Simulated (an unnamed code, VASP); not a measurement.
# Te2Pd (Merenskyite): VASP beside the unnamed code

Wanted: the spread between two codes on one cell, functional and k mesh. The cell is taken from a series of VASP runs on this material, whose earlier steps may have relaxed, scaled or displaced it; both programs get it as it stands.

Main program and level: unnamed code; plane waves, with VASP 6.6.1 beside it; zone-centre phonons at LDA and zone-centre phonons at PBEsol with D3(BJ).

**1. Starting point**

Symmetry: P-3m1, No. 164, trigonal system. Conventional cell: a = 4.037 Å, b = 4.037 Å, c = 5.126 Å, α = 90.00°, β = 90.00°, γ = 120.00°. Nearest to Te lie 3 Pd at 2.69 Å. Nearest to Pd lie 6 Te at 2.69 Å. Farther neighbours and most contacts between anions are not listed.

As a file:

```cif
data_structure
_symmetry_space_group_name_H-M 'P 1'
_symmetry_Int_Tables_number 1
_cell_length_a 4.0365
_cell_length_b 4.0365
_cell_length_c 5.1262
_cell_angle_alpha 90.000
_cell_angle_beta 90.000
_cell_angle_gamma 120.000
_cell_volume 72.33
loop_
_atom_site_label
_atom_site_type_symbol
_atom_site_fract_x
_atom_site_fract_y
_atom_site_fract_z
_atom_site_occupancy
Te1 Te 0.66667 0.33333 0.73743 1
Te2 Te 0.33333 0.66667 0.26257 1
Pd3 Pd 0.00000 0.00000 0.00000 1
```

**2. The unnamed code: zone-centre phonons, LDA**

The unnamed code runs on its default PAW (the set named soft_2) files.

Second derivatives magnify differences that forces hide, and they need a tight electronic threshold.

Input file input.yaml:

```yaml
crystal:
  lattice:
    - [4.0365, 0.0, 0.0]
    - [-2.01825, 3.4957115424, 0.0]
    - [0.0, 0.0, 5.1262]
  atoms:
    - { symbol: Te, position: [0.6666666667, 0.3333333333, 0.7374261972] }
    - { symbol: Te, position: [0.3333333333, 0.6666666667, 0.2625738028] }
    - { symbol: Pd, position: [0.0, 0.0, 0.0] }
hamiltonian:
  xc: lda
  pseudopotentials: { kind: paw }
kpoints:
  mp_grid: { grid: [10, 10, 8] }
scf:
  occupations: { method: methfessel_paxton, width: 0.15 }
phonons:
  method: dfpt
  qpoints: [[0, 0, 0]]
```

The run is started by

```bash
> dft run input.yaml --threads 4 --pin off --max-ram 9216MiB --backend cpu --events-out ev --progress --plain --runs-dir out
```

Numbers of over 12 decimals in the logs are rounded to 6 here.

The log of the run:

```text
Engine: dft, aarch64-unknown-linux-gnu
Pseudopotentials: kind: paw
Pseudopotential: Te, paw, valence charge 16, recommended cutoff 420 eV (normal), Te.paw
Pseudopotential: Pd, paw, valence charge 18, recommended cutoff 420 eV (normal), Pd.paw
Functional definition: SPW92
  exchange = slater_x
  correlation = pw_c
Crystal: 3 atoms, lattice volume = 72.333 Å³
Basis set: ecut = 420 eV, 1409 PW (Γ), exchange–correlation on 54×54×72 points (8 copies of the dense FFT grid, shifted against one another)
Bands: 30, of which v1, the nominal top of the filled ones, is band 25 counted from 1 (24 counted from 0)
Symmetry: 12 space group operations
k-points: 227 of 800 (irreducible under 2 space group operations, time reversal used)
Non-local potential: Te, projectors of the file, l = 0: 2, l = 1: 2, l = 2: 2, l = 3: 2
Non-local potential: Pd, projectors of the file, l = 0: 2, l = 1: 2, l = 2: 2, l = 3: 1
PAW form: soft (Blöchl's): semilocal exchange-correlation on the pseudo side does not see the compensation charge
PAW frozen core: Te, regenerated for the run's functional, and the local potential with it (the file was generated under x = pbe(κ = 0.804, μ = 0.219515), c = pbe(β = 0.066725))
PAW frozen core: Pd, regenerated for the run's functional, and the local potential with it (the file was generated under x = pbe(κ = 0.804, μ = 0.219515), c = pbe(β = 0.066725))
PAW one-centre angular grid: Te, 590 points (default); XC on 64 Gauss nodes
PAW one-centre angular grid: Pd, 590 points (default); XC on 64 Gauss nodes
Initial density: superposition of atomic densities (neutral atoms: chi_scale 0, normalization atom), corrected by the library's trained network
Initial wavefunctions: pseudopotential atomic-orbital guess
Functional: x = slater, c = lda
SCF iter   1: F=—  HF=-20500.114132 eV  |F-HF|=—  |Δ(HF+E_count)|=         —  Δρ=9.24e-3  dr2=6.72e-2  ethr=1.77e-3  ⟨swp⟩=5.9  Hψ=28882  notcnv=0
preconditioner: auto → LDOS  [metal: Δε(μ)=0.012 eV  Ē_g=8.839 eV  σ=0.150 eV  W_gap=0.07  n_scr=22 (ndim 8)  ℏωp=20.5 eV  f_vac=0.012  D(μ)=1.54/eV (n_scr^D=8)  β→1.0]
SCF iter   2: F=—  HF=-20500.106262 eV  |F-HF|=—  |Δ(HF+E_count)|=   7.87e-3  S|Δr|=    0.00e0  Δρ=4.66e-3  dr2=1.33e-2  ethr=1.34e-4  ⟨swp⟩=3.0  Hψ=14724  notcnv=0
preconditioner: auto → Kerker (q_TF=auto, 2.565 Å⁻¹)  [metal: Δε(μ)=0.019 eV  Ē_g=8.876 eV  σ=0.150 eV  W_gap=0.11  n_scr=22 (ndim 8)  ℏωp=20.5 eV  f_vac=0.009  D(μ)=1.55/eV (n_scr^D=8)  β→0.5]
SCF iter   3: F=—  HF=-20500.102118 eV  |F-HF|=—  |Δ(HF+E_count)|=   4.14e-3  S|Δr|=    0.00e0  Δρ=9.64e-4  dr2=9.38e-4  ethr=2.66e-5  ⟨swp⟩=3.0  Hψ=13065  notcnv=0
SCF iter   4: F=—  HF=-20500.101876 eV  |F-HF|=—  |Δ(HF+E_count)|=   2.42e-4  S|Δr|=    0.00e0  Δρ=1.78e-4  dr2=6.16e-5  ethr=1.88e-6  ⟨swp⟩=2.0  Hψ=8671  notcnv=0
SCF iter   5: F=—  HF=-20500.101859 eV  |F-HF|=—  |Δ(HF+E_count)|=   1.70e-5  S|Δr|=    0.00e0  Δρ=4.94e-5  dr2=3.66e-6  ethr=1.23e-7  ⟨swp⟩=2.0  Hψ=9236  notcnv=0
SCF iter   6: F=—  HF=-20500.101853 eV  |F-HF|=—  |Δ(HF+E_count)|=   5.96e-6  S|Δr|=    0.00e0  Δρ=2.01e-5  dr2=6.79e-7  ethr=7.31e-9  ⟨swp⟩=3.0  Hψ=12889  notcnv=0
SCF iter   7: F=—  HF=-20500.101853 eV  |F-HF|=—  |Δ(HF+E_count)|=   1.68e-7  S|Δr|=    0.00e0  Δρ=6.78e-6  dr2=6.82e-8  ethr=1.36e-9  ⟨swp⟩=2.4  Hψ=8586  notcnv=0
SCF iter   8: F=—  HF=-20500.101853 eV  |F-HF|=—  |Δ(HF+E_count)|=   1.65e-8  S|Δr|=    0.00e0  Δρ=1.77e-6  dr2=3.82e-9  ethr=1.36e-10  ⟨swp⟩=2.0  Hψ=8838  notcnv=0
SCF iter   9: F=—  HF=-20500.101853 eV  |F-HF|=—  |Δ(HF+E_count)|=  4.66e-10  S|Δr|=    0.00e0  Δρ=7.01e-7  dr2=5.07e-10  ethr=7.64e-12  ⟨swp⟩=2.8  Hψ=12180  notcnv=0
SCF iter  10: F=—  HF=-20500.101853 eV  |F-HF|=—  |Δ(HF+E_count)|=  8.73e-11  S|Δr|=    0.00e0  Δρ=1.95e-7  dr2=3.69e-11  ethr=1.01e-12  ⟨swp⟩=2.2  Hψ=11322  notcnv=0
SCF iter  11: F=-20500.101853 eV  HF=-20500.101853 eV  |F-HF|=3.64e-12  |Δ(HF+E_count)|=  3.64e-12  S|Δr|=    0.00e0  Δρ=5.31e-8  dr2=1.96e-12  ethr=1.00e-12  ⟨swp⟩=7.7  Hψ=30569  notcnv=0
SCF 1 converged in 11 iterations: F = -20500.101853 eV  dr2 = 1.96e-12
  greatest PAW one-centre occupation: 0.999 electrons in one spin orbital (limit 2), on the Te atom at site 1 (counted from 0), in its partial waves of l = 2
DFPT response loops at Γ: preconditioner auto → Kerker (q_TF=auto, 2.565 Å⁻¹) (partly filled bands, converged f_vac=0.008); β = 1.00, the filter's whole step (`scf.mixing.beta` (0.50) is not read by the response loops under this deck's `scf.mixing.preconditioner`; to damp them name `kerker` or `kerker_dos`, under which they read `scf.mixing.beta`, and type it under 1.00, their step now; both keys bind the ground state too); Broyden in place of MSR1
SCF converged after 11 iterations
Stability not checked: this state was not tested for a lower state beside it, because cold or Methfessel-Paxton smearing, or corrected tetrahedra, fill the levels in a way that the test cannot read (fill_not_monotonic; see scf.lower_state_search)
Free energy (F): -20500.101853 eV
Harris-Foulkes:  -20500.101853 eV  (|F-HF|=3.64e-12)
Internal energy: -20500.100691 eV  (E = F + TS)
E sigma→0 (E₀):  -20500.101562 eV
Entropy (-TS):   -0.001162 eV (-0.387 meV/atom)
Fermi energy:    12.710766 eV
--- Per-component energies (eV) ---
  E_band       = -690.652284
  E_kinetic    = 879.051318
  E_local      = -4749.083583  (includes V_loc(G=0)·N_el)
  E_nonlocal   = -387.141089
  E_hartree    = 2543.479397
  E_xc         = -416.880535
  E_vxc        = -423.024909  (∫ρ·V_xc dr)
  E_paw        = -12643.101969  (= ΣΔE_a)
  E_vpaw       = -1097.412606  (= ΣTr[D̂ρ^β])
  E_aug_tail   = -0.000202  (compensation charges beyond the density's cutoff)
  E_ewald      = -5728.462084
  E_core_change = 2.038056  (= ΣΔE_core)
  E_smearing   = -0.001162  (= −TS)
  E_closure    = 0.000000  (closes the sum)
  Σ components = -20500.101853   (vs F -20500.101853, Δ=0.00e0)
--- Band table (eV; the first three rows and the last of 227) ---
  k-point 0: bands = [... 21 lower, 10.3853, 12.6548, 12.6548, 13.4520, 13.4520, 14.6291, 15.7428, 17.8334, ... 1 higher]
  k-point 1: bands = [... 21 lower, 10.4035, 12.4584, 12.4584, 13.6920, 13.6920, 14.2194, 15.8854, 18.1076, ... 1 higher]
  k-point 2: bands = [... 21 lower, 10.4670, 12.1502, 12.1502, 13.3251, 14.1207, 14.1207, 16.3163, 18.5937, ... 1 higher]
  k-point 226: bands = [... 21 lower, 9.5926, 9.9727, 10.5854, 11.4006, 13.1486, 13.7191, 17.2719, 18.3047, ... 1 higher]
--- Phonons (Γ-DFPT): 4 representative perturbations + reference, on 227 of 800 k-points (Σ response iterations 12) ---
  k mesh reduced under 2 symmetry operations, with k and −k counted as one. Each operation leaves every solved perturbation unchanged. A smaller set is not used because it would not reduce the number of displacements times k-points to solve
  ASR residual: 1.190e-4 → 0.000e0 eV/Å²; symmetrization residual: 4.187e-5 eV/Å²
  ASR residual per site (eV/Å²): 1.17e-4 1.17e-4 1.19e-4
  Γ frequencies (cm⁻¹): 0.00 0.00 0.00 70.74 70.74 131.55 172.92 183.98 183.98
  non-analytic LO–TO correction: not included (Born effective charges unavailable; polar crystals: no LO–TO splitting at Γ)
--- Phonons (arbitrary-q DFPT): 1 explicit q-point ---
  q = [0, 0, 0] (of the zone-centre solve; hermiticity 8.94e-6, symmetrization 1.29e-6): -0.00 -0.00 0.00 70.74 70.74 131.55 172.92 183.98 183.98
  sum rule: each row above includes the acoustic sum rule's correction from the zone centre's row sums; it moved no ω² by more than (0.55 cm⁻¹)²
```

It took 50 s on 4 threads of Arm Neoverse V2, shared host; peak memory 1.7 GiB; 3.1 min of CPU time.

(Part 1 of 3 ends here.)

[Lines on the potential files, build, host, timing and source positions are cut from VASP's logs without a mark.]

[Logs are printed without paths, hosts, clocks, repeated set-up lines and the standing remarks that a program may print on its own settings, such as how far it seeks lower states.]

[Hosts, paths, dates, database ids (printed as entryN), source tags and the programs' standing remarks are cut or masked in the printed files.]
